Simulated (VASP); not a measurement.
# LiHPd (P1) in VASP: a series of runs, part 2 of 2

VASP 6.6.1. The steps go on from the part before.

## (3) Single point, PBEsol

The input, INCAR:

```
PREC = Accurate ; ENCUT = 750
EDIFF = 1E-6 ; ISMEAR = 0
SIGMA = 0.1 ; LREAL = F
LASPH = T ; NELM = 120
ALGO = Normal ; ISIF = 2
LWAVE = F ; LCHARG = F
GGA = PS ; NBANDS = 14
GGA_COMPAT = F
```

The input, KPOINTS:

```
Automatic mesh
0
Gamma
  4 4 4
```

The input, POSCAR:

```
LiHPd
1.0
    2.7984627259      0.0012632673     -0.0240841942
    0.0012632673      2.7597505389     -0.0103306454
   -0.0338310551     -0.0145114522      3.9087460760
Li H Pd
1 1 1
Direct
    0.4849682576      0.5153350243      0.5212840319
    0.5190361820      0.4814326166     -0.0153795027
    0.0265778270      0.0257751932      0.0493984102
```

Potentials or basis: VASP PAW PBE potentials, release 64 (Li_sv, H, Pd).

Command:

```console
cat potpaw_PBE.64/Li_sv/POTCAR potpaw_PBE.64/H/POTCAR potpaw_PBE.64/Pd/POTCAR > POTCAR
mpirun -np 1 vasp_std > vasp.out
```

OUTCAR:

```text
PREC = Accurate
   ENCUT = 750
   EDIFF = 1E-6
   ISMEAR = 0
   LREAL = F
   LASPH = T
   NELM = 120
   ISIF = 2
   GGA = PS

 ion  position               nearest neighbor table
   1  0.485  0.515  0.521-   3 2.60   3 2.64   3 2.75   3 2.80   3 2.81   3 2.82   3 2.88   3 2.90

   2  0.519  0.481  0.985-   3 1.89   3 1.91   3 2.05   3 2.08
   3  0.027  0.026  0.049-   2 1.89   2 1.91   2 2.05   2 2.08   1 2.60   1 2.64   1 2.75   1 2.80
                             1 2.81   1 2.82   1 2.88   1 2.90

  LATTYP: Found a triclinic cell.
 ALAT       =     4.8465751658
 B/A-ratio  =     0.5774318050
 C/A-ratio  =     0.5694268775
 COS(alpha) =     0.0009413359
 COS(beta)  =     0.0065598554
 COS(gamma) =     0.5913539331

  Lattice vectors:

 A1 = (  -2.8322937810,  -0.0157747195,   3.9328302702)
 A2 = (  -2.7984627259,  -0.0012632673,   0.0240841942)
 A3 = (  -0.0012632673,  -2.7597505389,   0.0103306454)

Analysis of symmetry for initial positions (statically):
=====================================================================
 Subroutine PRICEL returns:
 Original cell was already a primitive cell.

 Routine SETGRP: Setting up the symmetry group for a
[... 188 lines left out ...]
      9      11.9846      0.00000
     10      16.2746      0.00000
     11      16.6617      0.00000
     12      20.5317      0.00000
     13      21.3840      0.00000
     14      24.6014      0.00000
[... 377 lines left out ...]
      1     -38.9165      2.00000
      2      -1.0719      2.00000
      3       2.4940      2.00000
      4       2.7959      2.00000
      5       3.2700      2.00000
      6       3.3057      2.00000
      7       3.6925      2.00000
      8       8.5491      0.00000
      9      12.3449      0.00000
     10      12.6477      0.00000
     11      16.8180      0.00000
     12      17.9177      0.00000
     13      18.2586      0.00000
     14      22.6656      0.00000

 [... further k-points ...]

------------------------ aborting loop because EDIFF is reached ----------------------------------------

  FORCE on cell =-STRESS in cart. coord.  units (eV):
  Direction    XX          YY          ZZ          XY          YZ          ZX
  --------------------------------------------------------------------------------------
  -------------------------------------------------------------------------------------
  Total       -0.5941003     -0.0730940      0.2591817      0.0225945     -0.0003844      0.2178819
  in kB      -31.5342136     -3.8797520     13.7570890      1.1992945     -0.0204029     11.5649405
  external PRESSURE =      -7.2189589 kB  Pullay stress =       0.0000000 kB

 VOLUME and BASIS-vectors are now :
 -----------------------------------------------------------------------------
  energy-cutoff  :      750.00
  volume of cell :       30.18
      direct lattice vectors                 reciprocal lattice vectors
     2.798462726  0.001263267 -0.024084194     0.357365729 -0.000152007  0.003092514
     0.001263267  2.759750539 -0.010330645    -0.000152007  0.362356692  0.001343955
    -0.033831055 -0.014511452  3.908746076     0.002201549  0.000956756  0.255859129

 POSITION                                       TOTAL-FORCE (eV/Angst)
 -----------------------------------------------------------------------------------
      1.34018      1.41524      2.02056         0.154631      0.056517     -0.046891
      1.41980      1.31500      3.83116         0.027642      0.098372      0.605667
      0.07274      0.07045      0.19218        -0.182273     -0.154890     -0.558776
 -----------------------------------------------------------------------------------
    total drift:                               -0.000224     -0.000270     -0.000150

  FREE ENERGIE OF THE ION-ELECTRON SYSTEM (eV)
  ---------------------------------------------------
  free  energy   TOTEN  =       -12.3358131179 eV

  energy  without entropy=      -12.3314104189  energy(sigma->0) =      -12.33361177
```

OSZICAR:

```text
N       E                     dE             d eps       ncg     rms          rms(c)
DAV:   1     0.754881460571E+02    0.75488E+02   -0.79649E+03  1008   0.130E+03
DAV:   2    -0.871890172442E+01   -0.84207E+02   -0.78075E+02  1230   0.256E+02
DAV:   3    -0.130408765578E+02   -0.43220E+01   -0.42642E+01  1822   0.452E+01
DAV:   4    -0.131045920826E+02   -0.63716E-01   -0.63710E-01  1220   0.590E+00
DAV:   5    -0.131055699390E+02   -0.97786E-03   -0.97783E-03  1340   0.525E-01    0.852E+00
DAV:   6    -0.125206643456E+02    0.58491E+00   -0.49726E+00  1188   0.166E+01    0.396E+00
DAV:   7    -0.123516410526E+02    0.16902E+00   -0.63664E-01  1218   0.612E+00    0.187E+00
DAV:   8    -0.123372441316E+02    0.14397E-01   -0.17248E-02  1388   0.877E-01    0.512E-01
DAV:   9    -0.123358710944E+02    0.13730E-02   -0.71930E-03  1164   0.645E-01    0.101E-01
DAV:  10    -0.123358142398E+02    0.56855E-04   -0.23172E-04  1302   0.133E-01    0.258E-02
DAV:  11    -0.123358138358E+02    0.40400E-06   -0.20419E-05  1254   0.322E-02    0.828E-03
DAV:  12    -0.123358131179E+02    0.71791E-06   -0.24317E-06  1264   0.117E-02
   1 F= -.12335813E+02 E0= -.12333612E+02  d E =-.440270E-02
```

stdout:

```text
POSCAR found type information on POSCAR LiH Pd
 POSCAR found :  3 types and       3 ions
 scaLAPACK will be used
 -----------------------------------------------------------------------------
|                                                                             |
|                                                                             |
|     You enforced a specific xc type in the INCAR file but a different       |
|     I HOPE YOU KNOW WHAT YOU ARE DOING!                                     |
|                                                                             |
 -----------------------------------------------------------------------------

 LDA part: xc-table for (Slater+PW92), standard interpolation
 POSCAR, INCAR and KPOINTS ok, starting setup
 FFT: planning ... GRIDC
 FFT: planning ... GRID_SOFT
 FFT: planning ... GRID
 WAVECAR not read
 entering main loop
```

Wall time 20 s (1 thread of Intel Xeon 8481C, shared host); peak memory 0.19 GiB.

Results:

```
Free energy            : -12.3358 eV
Pressure               : -0.7 GPa
Largest force          : 0.614 eV/Å
Band gap on the k mesh : zero (bands 7 and 8 overlap by 5.06 eV)
```

Forces on the atoms (eV/Å):
```
Li   0.155  0.057 -0.047
H    0.028  0.098  0.606
Pd  -0.182 -0.155 -0.559
```

Levels at points of the mesh, in eV from the Fermi level:
| k point | band 3 | band 4 | band 5 | band 6 | band 7 | band 8 | band 9 | band 10 | band 11 | band 12 |
| --- | --- | --- | --- | --- | --- | --- | --- | --- | --- | --- |
| (0.00, 0.00, 0.00) | -4.70 | -4.10 | -1.89 | -1.80 | -1.41 | 1.31 | 5.95 | 10.24 | 10.63 | 14.50 |
| (0.50, 0.00, 0.00) | -4.76 | -3.75 | -3.44 | -2.63 | -1.62 | 1.15 | 6.92 | 7.72 | 8.59 | 11.17 |
| (0.00, 0.50, 0.00) | -4.52 | -3.70 | -3.39 | -2.84 | -1.68 | 1.35 | 6.93 | 7.92 | 8.66 | 11.16 |
| (0.50, 0.50, 0.00) | -3.32 | -3.26 | -2.45 | -0.37 | 1.63 | 1.80 | 4.31 | 6.49 | 8.56 | 10.80 |
| (0.00, 0.00, 0.50) | -4.66 | -2.47 | -2.10 | -2.02 | -1.93 | -1.40 | 9.80 | 13.07 | 13.34 | 13.69 |
| (0.50, 0.00, 0.50) | -4.54 | -3.97 | -2.60 | -1.85 | -1.70 | 0.07 | 3.26 | 6.79 | 11.82 | 15.05 |
| (0.00, 0.50, 0.50) | -4.40 | -3.86 | -2.81 | -1.80 | -1.75 | 0.13 | 3.52 | 6.93 | 11.65 | 14.76 |
| (0.50, 0.50, 0.50) | -3.85 | -3.80 | -1.70 | -0.36 | 3.66 | 4.49 | 4.96 | 5.90 | 6.62 | 6.76 |

Caveat: the k points lie up to 0.57 Å⁻¹ apart, too coarse for converged energies and pressures of a metal; the PAW data sets were made with another functional, which shifts forces and pressure a little.
